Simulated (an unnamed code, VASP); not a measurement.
# MnTeS: VASP beside the unnamed code, part 2 of 2

Wanted: the spread between two codes on one cell, functional and k mesh. The cell is invented: As first built, before any earlier steps moved the atoms: it takes the TiTeS structure with some of its atoms replaced by other elements, volume scaled by an estimate. It may not be a known or stable phase. The cell comes out of the VASP series on this material, whose earlier steps may have relaxed, scaled or displaced it; both programs get it as it stands.

VASP 6.6.1 and the unnamed code.

So far: Set-up; VASP: relaxation of cell and atoms, LDA, DFT+U.

## Step 3: unnamed code: relaxation of cell and atoms, LDA, DFT+U

Level of this step: the unnamed code beside VASP: Kohn-Sham DFT, plane waves, LDA, DFT+U (unnamed code).

The unnamed code runs on its default PAW (the set named soft_2) files.

The same cell, functional (in two slightly different forms), mesh and smearing now go to the unnamed code, which takes its cutoff from its data sets.

The input, input.yaml:

```yaml
crystal:
  lattice:
    - [3.625563408, -1.4e-09, 0.0]
    - [-1.8127812041, 3.1398296161, 0.0]
    - [0.0, 0.0, 5.6207381214]
  atoms:
    - { symbol: Te, position: [0.0, 0.0, 0.7040789884] }
    - { symbol: Mn, position: [0.33333333, 0.66666667, 0.042164474], spin: 4.0 }
    - { symbol: S, position: [0.66666667, 0.33333333, 0.2537555376] }
hamiltonian:
  xc: lda
  pseudopotentials: { kind: paw }
  hubbard: { sites: [{ species: Mn, l: d, u_eff: 6.2 }] }
magnetization:
  spin_polarized: true
kpoints:
  mp_grid: { grid: [6, 6, 4] }
scf:
  occupations: { method: gaussian, width: 0.05 }
relax:
  f_tol: 0.01
  max_steps: 60
  cell: { stress_tol: 0.05 }
output:
  forces: true
  stress: true
```

On the command line:

```sh
dft run input.yaml --threads 4 --pin off --max-ram 9216MiB --backend cpu --events-out ev --progress --plain --runs-dir out
```

Numbers of over 12 decimals in the logs are rounded to 6 here.

The program printed:

```text
Warning: the atoms were moved onto the symmetric positions of the space group found under crystal.symmetry.tolerance 1.0e-5 (fractional; no operation is sought that the atoms, as they stand in a round, miss by more than twice it, and no atom is moved by as much as it), and the run uses the moved positions. Before a round's move an operation carried an atom to 3.63e-8 Å from where it should land, the largest such dist [...]
Te: projections on atomic orbitals take those of the free atom [Kr] 4d10 5s2 5p4, of charge +0.00 (hamiltonian.pseudopotentials.projection_atoms); the dataset's partial waves leave at most 7.8e-6 of an orbital's norm unspanned inside its sphere
Mn: projections on atomic orbitals take those of the free atom [Ne] 3s2 3p6 3d5 4s2, of charge +0.00 (hamiltonian.pseudopotentials.projection_atoms); the dataset's partial waves leave at most 9.0e-7 of an orbital's norm unspanned inside its sphere
S: projections on atomic orbitals take those of the free atom [Ne] 3s2 3p4, of charge +0.00 (hamiltonian.pseudopotentials.projection_atoms); the dataset's partial waves leave at most 1.6e-7 of an orbital's norm unspanned inside its sphere
Engine: dft, aarch64-unknown-linux-gnu
Pseudopotentials: kind: paw
Pseudopotential: Te, paw, valence charge 16, recommended cutoff 420 eV (normal), Te.paw
Pseudopotential: Mn, paw, valence charge 15, recommended cutoff 420 eV (normal), Mn.paw
Pseudopotential: S, paw, valence charge 6, recommended cutoff 420 eV (normal), S.paw
Functional definition: SPW92
  exchange = slater_x
  correlation = pw_c
Crystal: 3 atoms, lattice volume = 63.985 Å³
Basis set: ecut = 420 eV, 1243 PW (Γ)
Bands: 25, of which v1, the nominal top of the filled ones, is band 19 counted from 1 (18 counted from 0)
Symmetry: 6 space group operations
Space group: P3m1 (ITA 156), of the structure as read, at distance tolerance 4.0e-5 Å
Magnetic group: BNS 156.49 (UNI 1279), of the structure as read, at distance tolerance 4.0e-5 Å
k-points: 24 of 144 (time reversal used)
Non-local potential: Te, projectors of the file, l = 0: 2, l = 1: 2, l = 2: 2, l = 3: 2
Non-local potential: Mn, projectors of the file, l = 0: 3, l = 1: 2, l = 2: 3, l = 3: 1
Non-local potential: S, projectors of the file, l = 0: 2, l = 1: 2, l = 2: 2
PAW form: soft (Blöchl's): semilocal exchange-correlation on the pseudo side does not see the compensation charge
PAW frozen core: Te, regenerated for the run's functional, and the local potential with it (the file was generated under x = pbe(κ = 0.804, μ = 0.219515), c = pbe(β = 0.066725))
PAW frozen core: Mn, regenerated for the run's functional, and the local potential with it (the file was generated under x = pbe(κ = 0.804, μ = 0.219515), c = pbe(β = 0.066725))
PAW frozen core: S, regenerated for the run's functional, and the local potential with it (the file was generated under x = pbe(κ = 0.804, μ = 0.219515), c = pbe(β = 0.066725))
PAW one-centre angular grid: Te, 590 points (default); XC on 64 Gauss nodes
PAW one-centre angular grid: Mn, 590 points (default); XC on 64 Gauss nodes
PAW one-centre angular grid: S, 110 points (default); XC on 64 Gauss nodes
Initial density: superposition of atomic densities (chi_scale 0.1, normalization cell, long waves kept (reshape's long-wave potential 0.09 eV rms))
Starting moments: Σ|m| = 4 μB on 1 of 3 sites
Initial wavefunctions: pseudopotential atomic-orbital guess
Functional: x = slater, c = lda
SCF iter   1: F=—  HF=-11537.963399 eV  |F-HF|=—  |Δ(HF+E_count)|=         —  Δρ=7.23e-2 (↑7.23e-2 ↓5.58e-2)  dr2=1.77e1  dr2_m=1.08e-1  M=3.467 μB ∫|m|=4.150 μB  β_m=1.00  ethr=3.10e-3  ⟨swp⟩=6.1  Hψ=5206  notcnv=0
preconditioner: auto → Kerker (q_TF=auto, 2.490 Å⁻¹)  [metal: Δε(μ)=0.030 eV  Ē_g=9.396 eV  σ=0.050 eV  W_gap=0.33  n_scr=22 (ndim 8)  ℏωp=20.2 eV  f_vac=0.000  D(μ)=1.31/eV (n_scr^D=2)]
spin=Collinear: Kerker preconditioning applied to the charge; magnetization (m = ρ↑ − ρ↓) channel mixes plain (no charge-response kernel on spin).
SCF iter   2: F=—  HF=-11536.269818 eV  |F-HF|=—  |Δ(HF+E_count)|=    1.69e0  Δρ=3.50e-2 (↑3.50e-2 ↓2.35e-2)  dr2=2.36e0  dr2_m=3.92e-1  M=3.561 μB ∫|m|=4.788 μB  β_m=1.00  ethr=3.10e-3  ⟨swp⟩=3.0  Hψ=2901  notcnv=0  defer=77
SCF iter   3: F=—  HF=-11536.093553 eV  |F-HF|=—  |Δ(HF+E_count)|=   1.76e-1  Δρ=1.25e-2 (↑1.25e-2 ↓9.72e-3)  dr2=9.61e-1  dr2_m=1.57e-2  M=3.544 μB ∫|m|=4.999 μB  β_m=1.00  ethr=3.10e-3  ⟨swp⟩=2.3  Hψ=1606  notcnv=0  defer=73
SCF iter   4: F=—  HF=-11535.961939 eV  |F-HF|=—  |Δ(HF+E_count)|=   1.32e-1  Δρ=6.87e-3 (↑4.94e-3 ↓6.87e-3)  dr2=6.61e-2  dr2_m=9.99e-3  M=3.542 μB ∫|m|=5.140 μB  β_m=1.00  ethr=2.60e-3  ⟨swp⟩=2.8  Hψ=1828  notcnv=0  defer=73
SCF iter   5: F=—  HF=-11535.987525 eV  |F-HF|=—  |Δ(HF+E_count)|=   2.56e-2  Δρ=3.92e-3 (↑2.82e-3 ↓3.92e-3)  dr2=3.94e-2  dr2_m=8.82e-4  M=3.542 μB ∫|m|=5.194 μB  β_m=1.00  ethr=1.79e-4  ⟨swp⟩=2.1  Hψ=1725  notcnv=0  defer=71
SCF iter   6: F=—  HF=-11535.996037 eV  |F-HF|=—  |Δ(HF+E_count)|=   8.51e-3  Δρ=2.86e-3 (↑2.86e-3 ↓9.97e-4)  dr2=9.99e-3  dr2_m=8.38e-4  M=3.542 μB ∫|m|=5.218 μB  β_m=0.30  ethr=1.07e-4  ⟨swp⟩=2.1  Hψ=1803  notcnv=0  defer=71
Mixer restart at iter 6: flushing history
[...]
SCF iter   2: F=—  HF=-11536.229453 eV  |F-HF|=—  |Δ(HF+E_count)|=    1.39e0  Δρ=3.46e-2 (↑3.46e-2 ↓2.41e-2)  dr2=1.76e0  dr2_m=4.11e-1  M=3.555 μB ∫|m|=4.840 μB  β_m=1.00  ethr=3.10e-3  ⟨swp⟩=3.0  Hψ=2900  notcnv=0  defer=76
preconditioner: auto → Resta (q_TF=auto, 2.488 Å⁻¹)  ε∞=5.6  [insulator: Δε(μ)=0.062 eV  Ē_g=9.437 eV  σ=0.050 eV  W_gap=0.62  n_scr=22 (ndim 8)  ℏωp=20.2 eV  f_vac=0.000  D(μ)=1.08/eV (n_scr^D=2)  ε∞_Penn≈5.6]
spin=Collinear: Resta preconditioning applied to the charge; magnetization (m = ρ↑ − ρ↓) channel mixes plain (no charge-response kernel on spin).
SCF iter   3: F=—  HF=-11535.930452 eV  |F-HF|=—  |Δ(HF+E_count)|=   2.99e-1  Δρ=1.14e-2 (↑1.14e-2 ↓8.66e-3)  dr2=5.39e-1  dr2_m=1.54e-2  M=3.542 μB ∫|m|=5.066 μB  β_m=1.00  ethr=3.10e-3  ⟨swp⟩=2.3  Hψ=1650  notcnv=0  defer=73
SCF iter   4: F=—  HF=-11535.910211 eV  |F-HF|=—  |Δ(HF+E_count)|=   2.02e-2  Δρ=5.66e-3 (↑3.41e-3 ↓5.66e-3)  dr2=2.35e-2  dr2_m=7.23e-3  M=3.550 μB ∫|m|=5.195 μB  β_m=1.00  ethr=1.46e-3  ⟨swp⟩=3.0  Hψ=1872  notcnv=0  defer=73
SCF iter   5: F=—  HF=-11535.968321 eV  |F-HF|=—  |Δ(HF+E_count)|=   5.81e-2  Δρ=2.58e-3 (↑1.31e-3 ↓2.58e-3)  dr2=9.82e-3  dr2_m=5.69e-4  M=3.553 μB ∫|m|=5.242 μB  β_m=1.00  ethr=6.35e-5  ⟨swp⟩=3.1  Hψ=2401  notcnv=0  defer=71
SCF iter   6: F=—  HF=-11536.005689 eV  |F-HF|=—  |Δ(HF+E_count)|=   3.74e-2  Δρ=9.52e-4 (↑8.02e-4 ↓9.52e-4)  dr2=1.08e-3  dr2_m=2.52e-4  M=3.553 μB ∫|m|=5.262 μB  β_m=0.30  ethr=2.65e-5  ⟨swp⟩=2.5  Hψ=2028  notcnv=0  defer=71
Mixer restart at iter 6: flushing history
spin-set hold released at iteration 6 (site moments contracting): the magnetisation degrees of freedom join the quasi-Newton model from the next iteration; the mixer history was flushed
SCF iter   7: F=—  HF=-11536.027462 eV  |F-HF|=—  |Δ(HF+E_count)|=   2.18e-2  Δρ=1.08e-3 (↑8.55e-4 ↓1.08e-3)  dr2=8.24e-4  dr2_m=4.31e-4  M=3.557 μB ∫|m|=5.273 μB  β_m=0.65  ethr=2.92e-6  ⟨swp⟩=2.3  Hψ=2118  notcnv=0  defer=71
SCF iter   8: F=—  HF=-11536.050621 eV  |F-HF|=—  |Δ(HF+E_count)|=   2.32e-2  Δρ=9.73e-4 (↑9.73e-4 ↓5.26e-4)  dr2=1.15e-4  dr2_m=3.10e-4  M=3.568 μB ∫|m|=5.303 μB  β_m=0.82  ethr=2.23e-6  ⟨swp⟩=2.0  Hψ=2173  notcnv=0  defer=71
SCF iter   9: F=—  HF=-11536.050799 eV  |F-HF|=—  |Δ(HF+E_count)|=   1.78e-4  Δρ=4.09e-4 (↑4.09e-4 ↓3.47e-4)  dr2=3.33e-4  dr2_m=4.62e-6  M=3.569 μB ∫|m|=5.307 μB  β_m=0.69  ethr=3.10e-7  ⟨swp⟩=2.0  Hψ=2380  notcnv=0  defer=71
SCF iter  10: F=—  HF=-11536.050721 eV  |F-HF|=—  |Δ(HF+E_count)|=   7.82e-5  Δρ=8.48e-5 (↑8.48e-5 ↓3.36e-5)  dr2=3.38e-6  dr2_m=1.29e-6  M=3.569 μB ∫|m|=5.307 μB  β_m=0.68  ethr=3.10e-7  ⟨swp⟩=2.0  Hψ=2147  notcnv=0  defer=71
SCF iter  11: F=—  HF=-11536.050721 eV  |F-HF|=—  |Δ(HF+E_count)|=   3.82e-7  Δρ=1.24e-5 (↑9.50e-6 ↓1.24e-5)  dr2=2.83e-7  dr2_m=2.45e-8  M=3.569 μB ∫|m|=5.308 μB  β_m=0.78  ethr=9.13e-9  ⟨swp⟩=2.0  Hψ=1988  notcnv=0  defer=71
SCF iter  12: F=-11536.050721 eV  HF=-11536.050721 eV  |F-HF|=1.18e-8  |Δ(HF+E_count)|=   5.09e-8  Δρ=3.97e-6 (↑3.78e-6 ↓3.97e-6)  dr2=4.57e-8  dr2_m=1.88e-9  M=3.569 μB ∫|m|=5.308 μB  ethr=2.70e-10  ⟨swp⟩=2.8  Hψ=2490  notcnv=0
SCF 1 converged in 12 iterations: F = -11536.050721 eV  dr2 = 4.57e-8
a single-point calculation of the run's input, under the relaxation's own `scf.mixing.negative_modes` where the relaxation goes by `scf.lower_state_search: light` itself or types `scf.max_iter`, was made at the relaxed geometry, from the atoms, in 12 SCF iterations in all. It converged +0.0 meV from the relaxation's final energy, with moments (-0.40, 4.13, -0.22 Bohr magnetons, atom by atom), which does not count as lower, and the relaxation's result stands. No further magnetic order was relaxed to its end, and one can end lower (see `relax.adjacent_minimum`).
SCF converged after 6 iterations
Magnetization: 3.5690 μB (20.2845 up, 16.7155 down)
Absolute magnetization: 5.3096 μB (∫|ρ↑−ρ↓|, with the PAW one-centre terms)
Spin contamination: 0.8989 ħ² per cell (⟨S²⟩ above its minimum at these occupations)
Per-site moments (μB) at R_I (Å): [(-0.397303, 1.163434), (4.132492, 1.010432), (-0.219896, 1.010432)]
Free energy (F): -11536.050721 eV
Harris-Foulkes:  -11536.050721 eV  (|F-HF|=7.28e-12)
Internal energy: -11536.049354 eV  (E = F + TS)
E sigma→0 (E₀):  -11536.050037 eV
Entropy (-TS):   -0.001367 eV (-0.456 meV/atom)
Fermi energy:    9.685058 eV
--- Per-component energies (eV) ---
  E_band       = -555.840238
  E_kinetic    = 587.472564
  E_local      = -3734.485203  (includes V_loc(G=0)·N_el)
  E_nonlocal   = -21.176002
  E_hartree    = 1826.270914
  E_xc         = -330.666327
  E_vxc        = -334.828382  (∫ρ·V_xc dr)
  E_hubbard    = 1.505232  (on-site DFT+U / exact-exchange correction)
  E_vhub       = -13.512111  (the Hubbard potential's part of the band-sum identity)
  E_paw        = -6325.121446  (= ΣΔE_a)
  E_vpaw       = -691.852775  (= ΣTr[D̂ρ^β])
  E_aug_tail   = -0.000203  (compensation charges beyond the density's cutoff)
  E_ewald      = -3541.064695
  E_core_change = 1.215812  (= ΣΔE_core)
  E_smearing   = -0.001367  (= −TS)
  E_closure    = 0.000000  (closes the sum)
  Σ components = -11536.050721   (vs F -11536.050721, Δ=0.00e0)
--- Forces (eV/Å), atoms counted from 1 ---
  atom   1  Te     0.00000000     0.00000000    -0.00110048
  atom   2  Mn     0.00000000    -0.00000000     0.00171730
  atom   3  S     -0.00000000     0.00000000    -0.00062082
  max |Σ_I F_I| component: 4.00e-6 eV/Å
--- Stress (GPa, compression-positive) ---
        0.018461      -0.000000      -0.000000
       -0.000000       0.018461      -0.000000
       -0.000000      -0.000000      -0.012728
  P = ⅓ Tr σ = 0.0081 GPa (0.081 kbar)
--- Relaxed structure (7 steps of the walk, 7 accepted, 1 SCFs on fresh bases) ---
  F+E_penalty+E_count = -11536.05072102 eV   max|allowed force component| = 1.719e-3 eV/Å   (the final SCF, on the basis selected at the relaxed cell)
  cell:  # Å, volume = 64.3728 Å³
    - [3.736791, -2.9819328284124723e-7, -2.585897034480748e-18]
    - [-1.868395, 3.236156, 2.5858972727564104e-18]
    - [-4.008935621267048e-18, 2.314560913196491e-18, 5.323215]
  atoms:
    - { symbol: Te, position: [-1.4037345617797252e-19, 1.4037349498181656e-19, 0.699841] }
    - { symbol: Mn, position: [0.333333, 0.666667, 0.041119] }
    - { symbol: S, position: [0.666667, 0.333333, 0.259038] }
```

Run time: 22 s. Hardware: 4 threads of Arm Neoverse V1, shared host; peak memory 0.47 GiB.

## Step 4: Comparison

Known differences besides the PAW data sets themselves: U acts on the PAW sphere in VASP and on atomic orbitals in the unnamed code, so only states and trends compare; the two LDA forms differ slightly; both relaxations stop at a tolerance, which leaves soft axes loose, and VASP keeps its plane-wave basis; the data sets hold 37 valence electrons in the unnamed code (default PAW (the set named soft_2) files) and 25 in VASP; the cutoff is 420 eV in the unnamed code and 400 eV in VASP; the unnamed code makes its cores anew for this functional, VASP keeps those of its LDA data sets; the unnamed code adds a Pulay correction to the stress that steers its cell, VASP none; site moments are counted in spheres of each program's own size. Total energies have different zeros and are not compared.

Compared:

```tsv
quantity	unnamed code	VASP	difference
volume (Å³)	64.37	63.32	+1.67 %
edge a after relaxation, in the typed setting (Å)	3.737	3.698	+1.06 %
edge c after relaxation, in the typed setting (Å)	5.323	5.347	-0.45 %
total moment (μB)	3.57	3.56	+0.01
moment on Mn2 (μB)	4.13	4.27	-0.14
moment on Te1 (μB)	-0.40	-0.38	-0.02
moment on S3 (μB)	-0.22	-0.19	-0.03
```

The walks stopped with 0.01 GPa left in the unnamed code and -0.01 GPa in VASP; each walk ends within a tolerance, so the volume difference is uncertain by about these residues over the bulk modulus, most in soft cells.

## Step 5: Summary of results

```json
{
  "difference in moment on Mn2 (relaxation of cell and atoms, LDA, DFT+U)": "-0.14 μB",
  "difference in volume (relaxation of cell and atoms, LDA, DFT+U)": "+1.7 %"
}
```

The difference in moment on Mn2 is -0.14 μB (relaxation of cell and atoms, LDA, DFT+U). Among the rows given in per cent, the largest difference of the relaxation of cell and atoms, LDA, DFT+U pair is in volume, +1.7 %. How closely two codes agree says nothing of how well the functional describes the real material.

[Lines on the potential files, build, host, timing and source positions are cut from VASP's logs without a mark.]

[Logs are printed without paths, hosts, clocks, repeated set-up lines and the standing remarks that a program may print on its own settings, such as how far it seeks lower states.]

[Hosts, paths, dates, database ids (printed as entryN), source tags and the programs' standing remarks are cut or masked in the printed files.]
